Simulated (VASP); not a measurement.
# TaO2F (P4_2/mmc) in VASP: further runs

TaO2F is run at these levels: PBEsol; tasks: single point, relaxation of cell and atoms.

Program: VASP 6.6.1. These are calculated values, not measurements. Logs are shortened: lines on timing, memory, paths and dates and some standing lists are left out, and cuts for length are marked.

### Step 1. The cell of the first run

It takes space group P4_2/mmc (No. 131, tetragonal). Conventional cell: a = 3.943 Å, b = 3.943 Å, c = 7.709 Å, α = 90.00°, β = 90.00°, γ = 90.00°. Ta (site symmetry mmm) has 4 O at 1.93 to 1.97 Å and 2 F at 1.97 Å within 2.6 Å. O (site symmetry -4m2) has 2 Ta at 1.93 Å within 2.6 Å. O (site symmetry mmm) has 2 Ta at 1.97 Å within 2.6 Å. F (site symmetry mmm) has 2 Ta at 1.97 Å within 2.6 Å.

### Step 2. Single point, PBEsol

INCAR reads:

```
SYSTEM = TaO2F
ALGO = Normal ; EDIFF = 1E-6
ENCUT = 520 ; GGA = PS
ISIF = 2 ; ISMEAR = 0
LASPH = .True. ; LCHARG = .False.
LREAL = .False. ; LWAVE = .False.
NBANDS = 40 ; NELM = 60
PREC = Accurate ; SIGMA = 0.05
```

KPOINTS reads:

```
k-points
0
Gamma
  6 6 3
  0 0 0
```

POSCAR reads:

```
TaO2F
1.0
    3.9430115815      0.0000000000      0.0000000000
    0.0000000000      3.9430115815      0.0000000000
    0.0000000000      0.0000000000      7.7091524030
Ta O F
2 4 2
Direct
    0.0000000000      0.0000000000      0.0000000000
    0.0000000000      0.0000000000      0.5000000000
    0.0000000000      0.0000000000      0.2500000000
    0.0000000000      0.0000000000      0.7500000000
    0.5000000000      0.0000000000      0.0000000000
    0.0000000000      0.5000000000      0.5000000000
    0.0000000000      0.5000000000      0.0000000000
    0.5000000000      0.0000000000      0.5000000000
```

Potentials or basis: VASP PAW PBE potentials, release 64 (Ta_pv, O, F).

The run is started by

```bash
cat potpaw_PBE.64/Ta_pv/POTCAR potpaw_PBE.64/O/POTCAR potpaw_PBE.64/F/POTCAR > POTCAR
mpirun -np 1 vasp_std > vasp.out
```

OUTCAR:

```text
SYSTEM = TaO2F
   EDIFF = 1E-6
   ENCUT = 520
   GGA = PS
   ISIF = 2
   ISMEAR = 0
   LASPH = .True.
   LREAL = .False.
   NELM = 60
   PREC = Accurate

 ion  position               nearest neighbor table
   1  0.000  0.000  0.000-   3 1.93   4 1.93   5 1.97   7 1.97   7 1.97   5 1.97
   2  0.000  0.000  0.500-   3 1.93   4 1.93   6 1.97   8 1.97   6 1.97   8 1.97
   3  0.000  0.000  0.250-   1 1.93   2 1.93
   4  0.000  0.000  0.750-   1 1.93   2 1.93
   5  0.500  0.000  0.000-   1 1.97   1 1.97
   6  0.000  0.500  0.500-   2 1.97   2 1.97
   7  0.000  0.500  0.000-   1 1.97   1 1.97
   8  0.500  0.000  0.500-   2 1.97   2 1.97

  LATTYP: Found a simple tetragonal cell.
 ALAT       =     3.9430115815
 C/A-ratio  =     1.9551432309

  Lattice vectors:

 A1 = (   3.9430115815,   0.0000000000,   0.0000000000)
 A2 = (   0.0000000000,   3.9430115815,   0.0000000000)
 A3 = (   0.0000000000,   0.0000000000,   7.7091524030)

Analysis of symmetry for initial positions (statically):
=====================================================================
 Subroutine PRICEL returns:
 Original cell was already a primitive cell.

 Routine SETGRP: Setting up the symmetry group for a
 simple tetragonal supercell.

 Subroutine GETGRP returns: Found 16 space group operations
 (whereof  8 operations were pure point group operations)
 out of a pool of 16 trial point group operations.

The static configuration has the point symmetry D_2h.
 The point group associated with its full space group is D_4h.

Analysis of symmetry for dynamics (positions and initial velocities):
=====================================================================
 Subroutine PRICEL returns:
 Original cell was already a primitive cell.

 Routine SETGRP: Setting up the symmetry group for a
 simple tetragonal supercell.

 Subroutine GETGRP returns: Found 16 space group operations
 (whereof  8 operations were pure point group operations)
 out of a pool of 16 trial point group operations.

The dynamic configuration has the point symmetry D_2h.
 The point group associated with its full space group is D_4h.

 Subroutine INISYM returns: Found 16 space group operations
 (whereof  8 operations are pure point group operations),
 and found     1 'primitive' translations

----------------------------------------------------------------------------------------

                                     Primitive cell

  volume of cell :     119.8568

  direct lattice vectors                    reciprocal lattice vectors
     3.943011581  0.000000000  0.000000000     0.253613255  0.000000000  0.000000000
     0.000000000  3.943011581  0.000000000     0.000000000  0.253613255  0.000000000
     0.000000000  0.000000000  7.709152403     0.000000000  0.000000000  0.129715946

  length of vectors
     3.943011581  3.943011581  7.709152403     0.253613255  0.253613255  0.129715946

  position of ions in fractional coordinates (direct lattice)
     0.000000000  0.000000000  0.000000000
     0.000000000  0.000000000  0.500000000
     0.000000000  0.000000000  0.250000000
     0.000000000  0.000000000  0.750000000
     0.500000000  0.000000000  0.000000000
     0.000000000  0.500000000  0.500000000
     0.000000000  0.500000000  0.000000000
     0.500000000  0.000000000  0.500000000

  ion indices of the primitive-cell ions
   primitive index   ion index
                 1           1
                 2           2
                 3           3
                 4           4
                 5           5
                 6           6
                 7           7
                 8           8

----------------------------------------------------------------------------------------

 KPOINTS: k-points

Automatic generation of k-mesh.
 Grid dimensions read from file:
 generate k-points for:    6    6    3

 Generating k-lattice:

  Cartesian coordinates                     Fractional coordinates (reciprocal lattice)
     0.042268876  0.000000000  0.000000000     0.166666667  0.000000000  0.000000000
     0.000000000  0.042268876  0.000000000     0.000000000  0.166666667  0.000000000
     0.000000000  0.000000000  0.043238649     0.000000000  0.000000000  0.333333333

  Length of vectors
     0.042268876  0.042268876  0.043238649

  Shift w.r.t. Gamma in fractional coordinates (k-lattice)
     0.000000000  0.000000000  0.000000000

 Subroutine IBZKPT returns following result:
 ===========================================

 Found     20 irreducible k-points:

 Following reciprocal coordinates:
            Coordinates               Weight
  0.000000  0.000000  0.000000      1.000000
  0.166667  0.000000  0.000000      4.000000
  0.333333  0.000000  0.000000      4.000000
  0.500000  0.000000  0.000000      2.000000
  0.166667  0.166667  0.000000      4.000000
  0.333333  0.166667  0.000000      8.000000
[... 12 lines left out ...]
  0.500000  0.333333  0.333333      8.000000
  0.500000  0.500000  0.333333      2.000000
   k-points           NKPTS =     20   k-points in BZ     NKDIM =     20   number of bands    NBANDS=     40
   number of dos      NEDOS =    301   number of ions     NIONS =      8
   total plane-waves  NPLWV =  54000
   dimension x,y,z NGX =    30 NGY =   30 NGZ =   60
   dimension x,y,z NGXF=    60 NGYF=   60 NGZF=  120
   ions per type =               2   4   2
   NGX,Y,Z   is equivalent  to a cutoff of  12.65, 12.65, 12.94 a.u.
   NGXF,Y,Z  is equivalent  to a cutoff of  25.30, 25.30, 25.88 a.u.
 SYSTEM =  TaO2F
   PREC   = accura    normal or accurate (medium, high low for compatibility)
   ISTART =      0    job   : 0-new  1-cont  2-samecut
   ICHARG =      2    charge: 1-file 2-atom 10-const
   ISPIN  =      1    spin polarized calculation?
   LNONCOLLINEAR =      F non collinear calculations
   LSORBIT =      F    spin-orbit coupling
   LASPH  =      T    aspherical Exc in radial PAW
   ENCUT  =  520.0 eV  38.22 Ry    6.18 a.u.   7.33  7.33 14.33*2*pi/ulx,y,z
   NELM   =     60;   NELMIN=  2; NELMDL= -5     # of ELM steps
   EDIFF  = 0.1E-05   stopping-criterion for ELM
   LREAL  =      F    real-space projection
   EDIFFG = 0.1E-04   stopping-criterion for IOM
   NSW    =      0    number of steps for IOM
   IBRION =     -1    ionic relax: 0-MD 1-quasi-New 2-CG
   NFREE  =      0    steps in history (QN), initial steepest desc. (CG)
   ISIF   =      2    stress and relaxation
   ISYM   =      2    0-nonsym 1-usesym 2-fastsym
   POTIM  = 0.5000    time-step for ionic-motion
   TEBEG  =    0.0;   TEEND  =   0.0 temperature during run
   PSTRESS=    0.0 pullay stress
   NELECT =      60.0000    total number of electrons
   NUPDOWN=      -1.0000    fix difference up-down
   EMIN   =  10.00;   EMAX   =-10.00  energy-range for DOS
   EFERMI =   0.00;   METHOD = LEGACY
   ISMEAR =     0;   SIGMA  =   0.05  broadening in eV -4-tet -1-fermi 0-gaus
   EFERMI_NEDOS =   21; number of points for ismear=-14 and -15
   IALGO  =     38    algorithm
   IMIX   =      4    mixing-type and parameters
     AMIX     =   0.40;   BMIX     =  1.00
     AMIX_MAG =   1.60;   BMIX_MAG =  1.00
  volume/ion in A,a.u.               =      14.98       101.10
  Fermi-wavevector in a.u.,A,eV,Ry     =   1.299883  2.456423 22.989715  1.689696
  Thomas-Fermi vector in A             =   2.431118
   LORBIT       =      0    0 simple, 1 ext, 2 COOP (PROOUT), +10 PAW based schemes
   GGA     = PS    functional components
   LHFCALC =     F    Hartree Fock is set to
   AEXX    =    0.0000 exact exchange contribution
   IVDW    =     0    specifies the selected vdW correction
   LEPSILON=     F    determine dielectric tensor
   LRPA    =     F    only Hartree local field effects (RPA)
 non-spin polarized calculation
 Gauss-broadening in eV      SIGMA  =   0.05
  energy-cutoff  :      520.00
  volume of cell :      119.86
 maximum number of plane-waves:      3265
 NGX is ok and might be reduce to    30
   NGX = 15   NGY = 15   NGZ = 29

 number of electron      59.9999995 magnetization

 Free energy of the ion-electron system (eV)
  ---------------------------------------------------
  ext. energy  EPLUGINS =         0.00000000
  ---------------------------------------------------
  free energy    TOTEN  =       -72.81943536 eV

  energy without entropy =      -72.81943536  energy(sigma->0) =      -72.81943536

 E-fermi :   0.0675     XC(G=0):  -9.3429

 val. band max:       -0.2738611406   @ k =   0.5000   0.0000   0.3333
 cond. band min:       1.8517918776   @ k =   0.0000   0.0000   0.0000
 fundamental gap:      2.1256530182
 Fermi energy:         0.0674648552

 k-point     1 :       0.0000    0.0000    0.0000
  band No.  band energies     occupation
      1     -34.9520      2.00000
      2     -34.9520      2.00000
      3     -34.6404      2.00000
      4     -34.5144      2.00000
      5     -34.4927      2.00000
      6     -34.4927      2.00000
[... 32 lines left out ...]
     39       6.4434      0.00000
     40       7.2187      0.00000

 k-point     2 :       0.1667    0.0000    0.0000
  band No.  band energies     occupation
      1     -35.0125      2.00000
      2     -34.9511      2.00000
      3     -34.6393      2.00000
      4     -34.5165      2.00000
      5     -34.5134      2.00000
      6     -34.4916      2.00000
[... 32 lines left out ...]
     39       6.8976      0.00000
     40       7.4396      0.00000

 k-point     3 :       0.3333    0.0000    0.0000
  band No.  band energies     occupation
      1     -35.1291      2.00000
      2     -34.9493      2.00000
      3     -34.6371      2.00000
      4     -34.5636      2.00000
      5     -34.5114      2.00000
      6     -34.4895      2.00000
[... 681 lines left out ...]
  band No.  band energies     occupation
      1     -35.1823      2.00000
      2     -35.1252      2.00000
      3     -34.6019      2.00000
      4     -34.5833      2.00000
      5     -34.5590      2.00000
      6     -34.5393      2.00000
[... 32 lines left out ...]
     39       9.2147      0.00000
     40       9.8033      0.00000

 k-point    20 :       0.5000    0.5000    0.3333
  band No.  band energies     occupation
      1     -35.1814      2.00000
      2     -35.1814      2.00000
      3     -34.6009      2.00000
      4     -34.5822      2.00000
      5     -34.5822      2.00000
      6     -34.5383      2.00000
[... 32 lines left out ...]
     39       9.5913      0.00000
     40      10.3478      0.00000

------------------------ aborting loop because EDIFF is reached ----------------------------------------

  FORCE on cell =-STRESS in cart. coord.  units (eV):
  Direction    XX          YY          ZZ          XY          YZ          ZX
  --------------------------------------------------------------------------------------
  -------------------------------------------------------------------------------------
  Total        0.3391123      0.3391123      0.6451395      0.0000000      0.0000000      0.0000000
  in kB        4.5330597      4.5330597      8.6238554      0.0000000      0.0000000      0.0000000
  external PRESSURE =       5.8966583 kB  Pullay stress =       0.0000000 kB

 VOLUME and BASIS-vectors are now :
 -----------------------------------------------------------------------------
  energy-cutoff  :      520.00
  volume of cell :      119.86
      direct lattice vectors                 reciprocal lattice vectors
     3.943011581  0.000000000  0.000000000     0.253613255  0.000000000  0.000000000
     0.000000000  3.943011581  0.000000000     0.000000000  0.253613255  0.000000000
     0.000000000  0.000000000  7.709152403     0.000000000  0.000000000  0.129715946

 POSITION                                       TOTAL-FORCE (eV/Angst)
 -----------------------------------------------------------------------------------
      0.00000      0.00000      0.00000         0.000000      0.000000      0.000000
      0.00000      0.00000      3.85458         0.000000      0.000000      0.000000
      0.00000      0.00000      1.92729         0.000000      0.000000     -0.000000
      0.00000      0.00000      5.78186         0.000000      0.000000      0.000000
      1.97151      0.00000      0.00000         0.000000      0.000000      0.000000
      0.00000      1.97151      3.85458         0.000000      0.000000      0.000000
      0.00000      1.97151      0.00000         0.000000      0.000000      0.000000
      1.97151      0.00000      3.85458         0.000000      0.000000      0.000000
 -----------------------------------------------------------------------------------
    total drift:                                0.000000      0.000000      0.000000

  FREE ENERGIE OF THE ION-ELECTRON SYSTEM (eV)
  ---------------------------------------------------
  free  energy   TOTEN  =       -72.8194353624 eV

  energy  without entropy=      -72.8194353624  energy(sigma->0) =      -72.81943536
```

Wall time 54 s (1 thread of AMD EPYC 9R45 (Zen 5), shared host); peak memory 0.23 GiB.

What came out:

```
Free energy            : -72.8194 eV
Pressure               : 0.6 GPa
Band gap on the k mesh : 2.13 eV (least direct gap 2.46 eV)
```

Caveat: the PAW data sets were made with another functional, which shifts forces and pressure a little; spin-orbit coupling is left out, which moves the levels of the heavy elements. A k mesh can miss the band edges.

### Step 3. Relaxation of cell and atoms, PBEsol

This run uses another cell than the first one, of 15.40 Å³/atom.

INCAR reads:

```
SYSTEM = TaO2F
PREC = Accurate
ENCUT = 600
EDIFF = 1E-6
ISMEAR = 0
SIGMA = 0.05
LREAL = .False.
LASPH = .True.
NELM = 100
ALGO = Normal
ISIF = 3
LWAVE = .False.
LCHARG = .False.
GGA = PS
IBRION = 2
NSW = 80
EDIFFG = -0.02
```

KPOINTS reads:

```
regular mesh
0
Gamma
  6 6 3
  0 0 0
```

Changes to POSCAR since step 2:

```diff
@@ -2,5 +2,5 @@
 1.0
-    3.9430115815      0.0000000000      0.0000000000
-    0.0000000000      3.9430115815      0.0000000000
-    0.0000000000      0.0000000000      7.7091524030
+    3.9811680000      0.0000000000      0.0000000000
+    0.0000000000      3.9811680000      0.0000000000
+    0.0000000000      0.0000000000      7.7734880000
 Ta O F
```

Potentials or basis: VASP PAW PBE potentials, release 64 (Ta_pv, O, F).

The run is started by

```bash
cat potpaw_PBE.64/Ta_pv/POTCAR potpaw_PBE.64/O/POTCAR potpaw_PBE.64/F/POTCAR > POTCAR
mpirun -np 1 vasp_std > vasp.out
```

Wall time 3.2 min (1 thread of AMD EPYC 9R45 (Zen 5), shared host); peak memory 0.28 GiB.

Results (log left out):

```
Free energy                           : -72.8423 eV
Relaxed volume                        : 15.01 Å³/atom
Relaxed cell                          : a = 3.945 Å, b = 3.945 Å, c = 7.717 Å, α = 90.00°, β = 90.00°, γ = 90.00°
Space group after relaxing (to 0.1 Å) : P4_2/mmc (No. 131)
Energy gained by relaxing             : 5.8 meV/atom
Ionic steps                           : 6
Pressure after relaxing               : 0.1 GPa
Band gap on the k mesh                : 2.12 eV (least direct gap 2.46 eV)
```

Step by step:
```
step  energy change (eV)  largest force (eV/Å)  pressure (GPa)  volume (Å³)
   1              0.0000                0.0000           -4.66       123.21
   2              0.0788                0.0000            8.67       115.39
   3             -0.0455                0.0000           -0.07       120.18
   4             -0.0455                0.0000            0.03       120.12
   5             -0.0454                0.0000            0.06       120.02
   6             -0.0461                0.0000            0.06       120.07
```

Final structure:
```
Ta O F
1.0
     3.94462    0.00000    0.00000
     0.00000    3.94462    0.00000
     0.00000    0.00000    7.71687
Ta O F
2 4 2
Direct
  0.00000 0.00000 0.00000
  0.00000 0.00000 0.50000
  0.00000 0.00000 0.25000
  0.00000 0.00000 0.75000
  0.50000 0.00000 0.00000
  0.00000 0.50000 0.50000
  0.00000 0.50000 0.00000
  0.50000 0.00000 0.50000
```

Levels at points of the mesh, in eV from the valence-band top:
```tsv
k point	band 28	band 29	band 30	band 31	band 32	band 33
(0.00, 0.00, 0.00)	-0.49	-0.49	-0.34	2.12	2.20	2.31
(0.50, 0.00, 0.00)	-0.60	-0.52	-0.27	2.38	3.74	4.49
(0.50, 0.50, 0.00)	-1.19	-0.24	-0.24	4.54	4.54	5.93
```

Caveat: the PAW data sets were made with another functional, which shifts forces and pressure a little; spin-orbit coupling is left out, which moves the levels of the heavy elements. A k mesh can miss the band edges.
